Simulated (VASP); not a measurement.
# Si16C15Cl (a cell with a defect) in VASP: settings compared, part 2 of 2

VASP 6.6.1. The steps go on from the part before.

## Step 3: Single point, LDA

The input, INCAR:

```
PREC     = Accurate       # precision mode
ENCUT    = 520            # plane-wave cutoff, eV
EDIFF    = 1E-6           # SCF threshold, eV
ISMEAR   = -1             # smearing method
SIGMA    = 0.01           # smearing width, eV
LREAL    = Auto         
LASPH    = True           # aspherical terms in the spheres
NELM     = 120            # most SCF steps
ALGO     = Normal         # electronic algorithm
ISIF     = 2              # what is computed and relaxed
LWAVE    = False          # write WAVECAR
LCHARG   = True           # write CHGCAR
GGA      = CA             # functional
LELF     = True           # ELF
LVHAR    = True         
NBANDS   = 88             # bands
NELECT   = 130.0        
GGA_COMPAT= False
```

The input, KPOINTS:

```
Automatic mesh
0
Gamma
  1 1 1
  0.25 0.25 0.25
```

The input, POSCAR:

```
Si16C15Cl
1.0
    6.1879230256      0.0000000581      0.0000000000
   -3.0939615631      5.3588985078      0.0000000000
    0.0000000000      0.0000000000     10.1287833594
Si C Cl
16 15 1
Direct
    0.3367883253      0.1657625299      0.9414246401
    0.1663175199      0.3338900268      0.4338159630
    0.0420182269      0.0814633258      0.6707480502
    0.0007758639      0.0036487838      0.1916722047
    0.3349444101      0.6701015626      0.9412583115
    0.1681660476      0.8348451252      0.4363405216
    0.0408658775      0.4575496136      0.6706472115
   -0.0001900085      0.5011766753      0.1916048397
    0.8313841790      0.1659688933      0.9413664912
    0.6652707745      0.3321903409      0.4362670856
    0.5005935217     -0.0010424392      0.6883764276
    0.4998394344      0.0012312690      0.1891061737
    0.8343265127      0.6680446177      0.9688360704
    0.6660142071      0.8347874467      0.4363563978
    0.4179453129      0.4579863416      0.6707222559
    0.4973229537      0.5003652160      0.1915589481
    0.3407266004      0.1610118138      0.7563946407
    0.1651488657      0.3365326858      0.2491167361
    0.0002743954     -0.0032384375      0.4942519768
    0.0035250549      0.0058650655      0.0041703133
    0.3376488622      0.6756287613      0.7570338237
    0.1665692742      0.8366377363      0.2504213124
   -0.0013188252      0.5011712654      0.4947060332
    0.0016423060      0.4996681142      0.0038774716
    0.8242282955      0.1600844779      0.7573242248
    0.6643005117      0.3343524355      0.2504475071
    0.5008579420     -0.0002765858      0.5020351114
    0.5012786872      0.0012518809      0.0040060713
    0.6651036801      0.8357361727      0.2506527637
    0.5036439810      0.5009526545      0.4945102482
    0.4963098915      0.4992353160      0.0040911687
    0.8317424217      0.6666913733      0.7517482165
```

Potentials or basis: VASP PAW LDA potentials, release 64 (Si, C, Cl).

On the command line:

```bash
cat potpaw_LDA.64/Si/POTCAR potpaw_LDA.64/C/POTCAR potpaw_LDA.64/Cl/POTCAR > POTCAR
mpirun -np 1 vasp_std > vasp.out
```

OUTCAR:

```text
PREC = Accurate
   ENCUT = 520
   EDIFF = 1E-6
   ISMEAR = -1
   LREAL = Auto
   LASPH = True
   NELM = 120
   ISIF = 2
   GGA = CA
   NELECT = 130.0

 ion  position               nearest neighbor table
   1  0.337  0.166  0.941-  28 1.87  17 1.87  20 1.90  31 1.90   9 3.06   5 3.06  12 3.06  16 3.10
                            13 3.11  13 3.11   4 3.11  11 3.12   5 3.13   9 3.13
[... 766 lines left out ...]
  Total      -17.4257191    -18.5193581     -2.9986898     -0.8737130     -0.0391532      0.0048851
  in kB      -83.1234524    -88.3402845    -14.3042273     -4.1677502     -0.1867670      0.0233026
  external PRESSURE =     -61.9226548 kB  Pullay stress =       0.0000000 kB

 VOLUME and BASIS-vectors are now :
 -----------------------------------------------------------------------------
  energy-cutoff  :      520.00
  volume of cell :      335.88
      direct lattice vectors                 reciprocal lattice vectors
     6.187923026  0.000000058  0.000000000     0.161605112  0.093302757  0.000000000
    -3.093961563  5.358898508  0.000000000    -0.000000002  0.186605511  0.000000000
     0.000000000  0.000000000 10.128783359     0.000000000  0.000000000  0.098728541

 POSITION                                       TOTAL-FORCE (eV/Angst)
 -----------------------------------------------------------------------------------
      1.57116      0.88830      9.53549        -0.083145      0.044197     -0.083474
     -0.00388      1.78928      4.39403         0.094203     -0.013128     -0.061630
      0.00796      0.43655      6.79386         0.050071      0.053179     -0.017376
     -0.00649      0.01955      1.94141        -0.129428      0.089283     -0.009949
     -0.00066      3.59101      9.53380        -0.020832      0.085146      0.030177
     -1.54238      4.47385      4.41960         0.157218     -0.129602     -0.029862
[... 24 lines left out ...]
      1.52651      2.67535      0.04144         0.116984      0.006297      0.008147
      3.08404      3.57273      7.61429         0.144347     -0.031103      0.071038
 -----------------------------------------------------------------------------------
    total drift:                                0.008957     -0.009170     -0.032035

  FREE ENERGIE OF THE ION-ELECTRON SYSTEM (eV)
  ---------------------------------------------------
  free  energy   TOTEN  =      -270.3199772207 eV

  energy  without entropy=     -270.3199772207  energy(sigma->0) =     -270.31997722
```

stdout:

```text
POSCAR found type information on POSCAR SiC Cl
 POSCAR found :  3 types and      32 ions
 scaLAPACK will be used
 LDA part: xc-table for (Slater(with rela. corr.)+CA(PZ))
 , standard interpolation
 POSCAR, INCAR and KPOINTS ok, starting setup
 FFT: planning ... GRIDC
 FFT: planning ... GRID_SOFT
 FFT: planning ... GRID
 WAVECAR not read
 entering main loop
 the old and the new charge density differ
 old charge density:   131.00000 new  130.00000
    0.361E+01
```

Run time: 7.3 min. Hardware: 1 thread of Intel Xeon 8481C, shared host; peak memory 0.39 GiB.

Results:

* Free energy: -270.3200 eV
* Largest force: 0.336 eV/Å

Forces in eV/Å, atoms in the order of the input:
```
Si  -0.083  0.044 -0.083
Si   0.094 -0.013 -0.062
Si   0.050  0.053 -0.017
Si  -0.129  0.089 -0.010
Si  -0.021  0.085  0.030
Si   0.157 -0.130 -0.030
Si   0.026  0.010  0.052
Si  -0.084  0.048 -0.022
Si  -0.048  0.011  0.034
Si   0.151 -0.034 -0.001
Si   0.081 -0.017  0.032
Si  -0.107  0.061 -0.026
Si  -0.162  0.069 -0.057
Si   0.140 -0.087  0.005
Si  -0.074  0.014 -0.019
Si  -0.098  0.084 -0.012
C   -0.227  0.063  0.087
C    0.178 -0.163  0.026
C   -0.290  0.127  0.112
C    0.005 -0.128  0.016
C    0.031 -0.008 -0.100
C    0.164 -0.128  0.033
C   -0.063  0.042 -0.017
C    0.091 -0.057  0.046
C   -0.065  0.051 -0.152
C    0.177 -0.068  0.021
C   -0.109  0.052 -0.011
C    0.013 -0.097  0.004
C    0.159 -0.066 -0.022
C   -0.218  0.116  0.063
C    0.117  0.006  0.008
Cl   0.144 -0.031  0.071
```

Caveat: the k points lie up to 0.59 Å⁻¹ apart; the cell carries a net charge on a neutralising background, which shifts energy and pressure; the cell is charged against a uniform background, so pressure and absolute levels hang on convention.

## Step 4: Single point, PBE

The input, INCAR:

```
SYSTEM = Si16C15Cl
PREC = Accurate
ENCUT = 520
EDIFF = 1E-6
ISMEAR = 0
SIGMA = 0.01
LREAL = Auto
LASPH = .TRUE.
NELM = 120
ALGO = Normal
ISIF = 2
LWAVE = .FALSE.
LCHARG = .TRUE.
GGA = PE
LELF = .TRUE.
LVHAR = .TRUE.
NELECT = 130.0
NBANDS = 88
GGA_COMPAT = .FALSE.
```

KPOINTS is that of step 3.

POSCAR: that of step 3 with these lines changed.

```diff
@@ -2,5 +2,5 @@
 1.0
-    6.1879230256      0.0000000581      0.0000000000
-   -3.0939615631      5.3588985078      0.0000000000
-    0.0000000000      0.0000000000     10.1287833594
+    6.1879230296      0.0000000560      0.0000000000
+   -3.0939615633      5.3588985123      0.0000000000
+    0.0000000000      0.0000000000     10.1287833600
 Si C Cl
```

Potentials or basis: VASP PAW PBE potentials, release 64 (Si, C, Cl).

On the command line:

```bash
cat potpaw_PBE.64/Si/POTCAR potpaw_PBE.64/C/POTCAR potpaw_PBE.64/Cl/POTCAR > POTCAR
mpirun -np 1 vasp_std > vasp.out
```

OUTCAR:

```text
SYSTEM = Si16C15Cl
   PREC = Accurate
   ENCUT = 520
   EDIFF = 1E-6
   ISMEAR = 0
   LREAL = Auto
   LASPH = .TRUE.
   NELM = 120
   ISIF = 2
   GGA = PE
   NELECT = 130.0

 ion  position               nearest neighbor table
   1  0.337  0.166  0.941-  28 1.87  17 1.87  20 1.90  31 1.90   9 3.06   5 3.06  12 3.06  16 3.10
                            13 3.11  13 3.11   4 3.11  11 3.12   5 3.13   9 3.13
   2  0.166  0.334  0.434-  18 1.87  23 1.90  19 1.91  30 1.91   7 2.75  15 2.75   3 2.75   4 3.02
                            16 3.03   8 3.04  14 3.09  10 3.09   6 3.09   6 3.09  10 3.10  14 3.10
   3  0.042  0.081  0.671-  19 1.84  25 1.86  17 1.87  15 2.33   7 2.33  32 2.37   2 2.75   6 3.13
                            11 3.13  11 3.13  14 3.14
   4  0.001  0.004  0.192-  18 1.88  22 1.88  29 1.90  20 1.90  13 2.89   2 3.02  14 3.06   6 3.06
                            16 3.07   8 3.08  12 3.09  12 3.10   9 3.10   8 3.11   1 3.11  16 3.11
   5  0.335  0.670  0.941-  21 1.87  28 1.88  31 1.89  24 1.90   1 3.06   9 3.07  12 3.07  16 3.10
                            13 3.10   8 3.11  13 3.11  11 3.11   9 3.12   1 3.13
   6  0.168  0.835  0.436-  19 1.86  22 1.88  23 1.88  27 1.90   8 3.06   4 3.06  12 3.07  10 3.08
                            14 3.08   2 3.09   2 3.09  14 3.11  10 3.11  11 3.11   3 3.13   7 3.14
   7  0.041  0.458  0.671-  23 1.84  21 1.87  25 1.87   3 2.33  15 2.33  32 2.39   2 2.75  11 3.13
[... 747 lines left out ...]
     77      13.7069      0.00000
 [bands above 77 left out]

------------------------ aborting loop because EDIFF is reached ----------------------------------------

  FORCE on cell =-STRESS in cart. coord.  units (eV):
  Direction    XX          YY          ZZ          XY          YZ          ZX
  --------------------------------------------------------------------------------------
  -------------------------------------------------------------------------------------
  Total       -1.9384639     -3.1023264     12.4291234     -0.9315760     -0.0436207      0.0044836
  in kB       -9.2467813    -14.7985905     59.2888957     -4.4437659     -0.2080776      0.0213877
  external PRESSURE =      11.7478413 kB  Pullay stress =       0.0000000 kB

 VOLUME and BASIS-vectors are now :
 -----------------------------------------------------------------------------
  energy-cutoff  :      520.00
  volume of cell :      335.88
      direct lattice vectors                 reciprocal lattice vectors
     6.187923030  0.000000056  0.000000000     0.161605112  0.093302757  0.000000000
    -3.093961563  5.358898512  0.000000000    -0.000000002  0.186605511  0.000000000
     0.000000000  0.000000000 10.128783360     0.000000000  0.000000000  0.098728541

 POSITION                                       TOTAL-FORCE (eV/Angst)
 -----------------------------------------------------------------------------------
      1.57116      0.88830      9.53549        -0.091789      0.049101     -0.083407
     -0.00388      1.78928      4.39403         0.097903     -0.014944     -0.003296
      0.00796      0.43655      6.79386         0.051843      0.045235     -0.033975
     -0.00649      0.01955      1.94141        -0.134312      0.080057      0.001977
     -0.00066      3.59101      9.53380        -0.022309      0.080931      0.034809
     -1.54238      4.47385      4.41960         0.174052     -0.128978     -0.025392
[... 24 lines left out ...]
      1.52651      2.67535      0.04144         0.088484     -0.011762     -0.018088
      3.08404      3.57273      7.61429         0.149134     -0.031909      0.021073
 -----------------------------------------------------------------------------------
    total drift:                                0.009486     -0.009844     -0.034087

  FREE ENERGIE OF THE ION-ELECTRON SYSTEM (eV)
  ---------------------------------------------------
  free  energy   TOTEN  =      -244.9606337884 eV

  energy  without entropy=     -244.9606337884  energy(sigma->0) =     -244.96063379
```

stdout:

```text
POSCAR found type information on POSCAR SiC Cl
 POSCAR found :  3 types and      32 ions
 scaLAPACK will be used
 LDA part: xc-table for (Slater+PW92), standard interpolation
 POSCAR, INCAR and KPOINTS ok, starting setup
 FFT: planning ... GRIDC
 FFT: planning ... GRID_SOFT
 FFT: planning ... GRID
 WAVECAR not read
 entering main loop
 the old and the new charge density differ
 old charge density:   131.00000 new  130.00000
    0.352E+01
```

It took 7.2 min on 1 thread of Intel Xeon 8481C, shared host; peak memory 0.47 GiB.

Results:

| Property | Result |
| --- | --- |
| Free energy | -244.9606 eV |
| Largest force | 0.312 eV/Å |

Forces in eV/Å, atoms in the order of the input:
```
Si  -0.092  0.049 -0.083
Si   0.098 -0.015 -0.003
Si   0.052  0.045 -0.034
Si  -0.134  0.080  0.002
Si  -0.022  0.081  0.035
Si   0.174 -0.129 -0.025
Si   0.018  0.013  0.037
Si  -0.098  0.056 -0.011
Si  -0.044  0.017  0.039
Si   0.157 -0.048  0.004
Si   0.085 -0.019  0.007
Si  -0.110  0.063 -0.005
Si  -0.167  0.072 -0.019
Si   0.135 -0.083  0.012
Si  -0.070  0.020 -0.036
Si  -0.091  0.092 -0.001
C   -0.164  0.025  0.146
C    0.181 -0.166  0.012
C   -0.296  0.059  0.079
C    0.007 -0.093 -0.010
C    0.030  0.069 -0.045
C    0.170 -0.128  0.025
C   -0.128  0.080 -0.052
C    0.124 -0.078  0.020
C   -0.134  0.012 -0.097
C    0.180 -0.073  0.013
C   -0.112  0.054 -0.004
C    0.015 -0.100 -0.004
C    0.161 -0.067 -0.031
C   -0.162  0.155  0.029
C    0.088 -0.012 -0.018
Cl   0.149 -0.032  0.021
```

Caveat: the k points lie up to 0.59 Å⁻¹ apart; the cell carries a net charge on a neutralising background, which shifts energy and pressure; the cell is charged against a uniform background, so pressure and absolute levels hang on convention.

## Step 5: Single point, PBE

The input, INCAR:

```
SYSTEM = Si16C15Cl
PREC     = Accurate       ! precision mode
ENCUT    = 520            ! plane-wave cutoff, eV
EDIFF    = 1E-6           ! SCF threshold, eV
ISMEAR   = 0              ! smearing method
SIGMA    = 0.01           ! smearing width, eV
LREAL    = Auto         
LASPH    = .TRUE.         ! aspherical terms in the spheres
NELM     = 120            ! most SCF steps
ALGO     = Normal         ! electronic algorithm
ISIF     = 2              ! what is computed and relaxed
LWAVE    = .FALSE.        ! write WAVECAR
LCHARG   = .FALSE.        ! write CHGCAR
GGA      = PE             ! functional
NBANDS   = 88             ! bands
NELECT   = 132.0        
GGA_COMPAT= .FALSE.
```

KPOINTS is that of step 4.

The input, POSCAR:

```
Si16C15Cl
1.0
    6.1879230296      0.0000000560      0.0000000000
   -3.0939615633      5.3588985123      0.0000000000
    0.0000000000      0.0000000000     10.1287833600
Si C Cl
16 15 1
Direct
    0.3339121379      0.1671592617      0.9394805905
    0.1685061055      0.3340201009      0.4279454697
    0.0411660260      0.0807194775      0.6692216680
   -0.0025188557     -0.0076656737      0.1872342064
    0.3328095622      0.6674042896      0.9386241409
    0.1706140207      0.8344906084      0.4350854939
    0.0413137691      0.4604093310      0.6692574797
   -0.0029024306      0.5035955839      0.1873613836
    0.8340396344      0.1677200573      0.9390424277
    0.6665934444      0.3321876857      0.4351261435
    0.5008420384      0.0013840993      0.6875995143
    0.5021619334     -0.0003600840      0.1888240569
    0.8321997247      0.6665167262      1.0107859602
    0.6677857694      0.8367219059      0.4350327605
    0.4229850404      0.4620778388      0.6697118520
    0.5109637049      0.5057645864      0.1864573938
    0.3403900698      0.1623267210      0.7545817562
    0.1679969104      0.3346395331      0.2478595727
    0.0033710294     -0.0012668036      0.4927648638
    0.0057744747      0.0131447574     -0.0007535504
    0.3400467877      0.6789632047      0.7541359565
    0.1741644157      0.8360955568      0.2525244529
    0.0007082561      0.5005380253      0.4931764124
    0.0051456760      0.4960370456     -0.0006027337
    0.8238360308      0.1619142175      0.7546017413
    0.6632375127      0.3276162854      0.2529122444
    0.5028956534      0.0019375097      0.5038187122
    0.5005576205      0.0017050616      0.0018674921
    0.6658138462      0.8384157591      0.2523124501
    0.5042292901      0.5022222254      0.4932686365
    0.4861034423      0.4959432406     -0.0015742215
    0.8346795041      0.6699240736      0.7495286900
```

On the command line:

```bash
cat potpaw_PBE.64/Si/POTCAR potpaw_PBE.64/C/POTCAR potpaw_PBE.64/Cl/POTCAR > POTCAR
mpirun -np 1 vasp_std > vasp.out
```

Wall time 8 min (1 thread of Intel Xeon (Emerald Rapids), shared host); peak memory 0.47 GiB.

The run converged. Its results:

* Free energy: -223.1984 eV
* Largest force: 0.348 eV/Å

Forces in eV/Å, atoms in the order of the input:
```
Si  -0.144  0.094 -0.062
Si   0.071  0.016  0.000
Si   0.103  0.043 -0.008
Si   0.018  0.049 -0.054
Si  -0.136  0.130  0.017
Si   0.149 -0.027 -0.029
Si   0.001  0.036  0.026
Si  -0.105  0.027  0.011
Si  -0.055  0.065  0.032
Si   0.083 -0.003  0.007
Si   0.106  0.002  0.005
Si  -0.248  0.156 -0.009
Si  -0.154  0.198  0.013
Si   0.121 -0.069  0.011
Si  -0.050 -0.070 -0.022
Si  -0.100  0.035  0.024
C   -0.059  0.036  0.027
C    0.103 -0.062  0.016
C   -0.317  0.042  0.075
C    0.128 -0.104  0.032
C   -0.041 -0.001  0.016
C   -0.001  0.029 -0.040
C   -0.082  0.082 -0.060
C    0.194 -0.154 -0.111
C   -0.085  0.011 -0.035
C    0.181 -0.051 -0.101
C   -0.089 -0.094 -0.009
C    0.073 -0.108  0.000
C    0.050 -0.115  0.138
C   -0.101  0.081  0.014
C    0.295 -0.164  0.086
Cl   0.091 -0.110 -0.010
```

Levels at points of the mesh, in eV from the Fermi level:
| k point | band 64 | band 65 | band 66 | band 67 | band 68 | band 69 |
| --- | --- | --- | --- | --- | --- | --- |
| (0.25, 0.25, 0.25) | -3.08 | -1.50 | -0.13 | 1.35 | 1.52 | 1.78 |

Caveat: the k points lie up to 0.59 Å⁻¹ apart; the cell carries a net charge on a neutralising background, which shifts energy and pressure; the cell is charged against a uniform background, so pressure and absolute levels hang on convention.
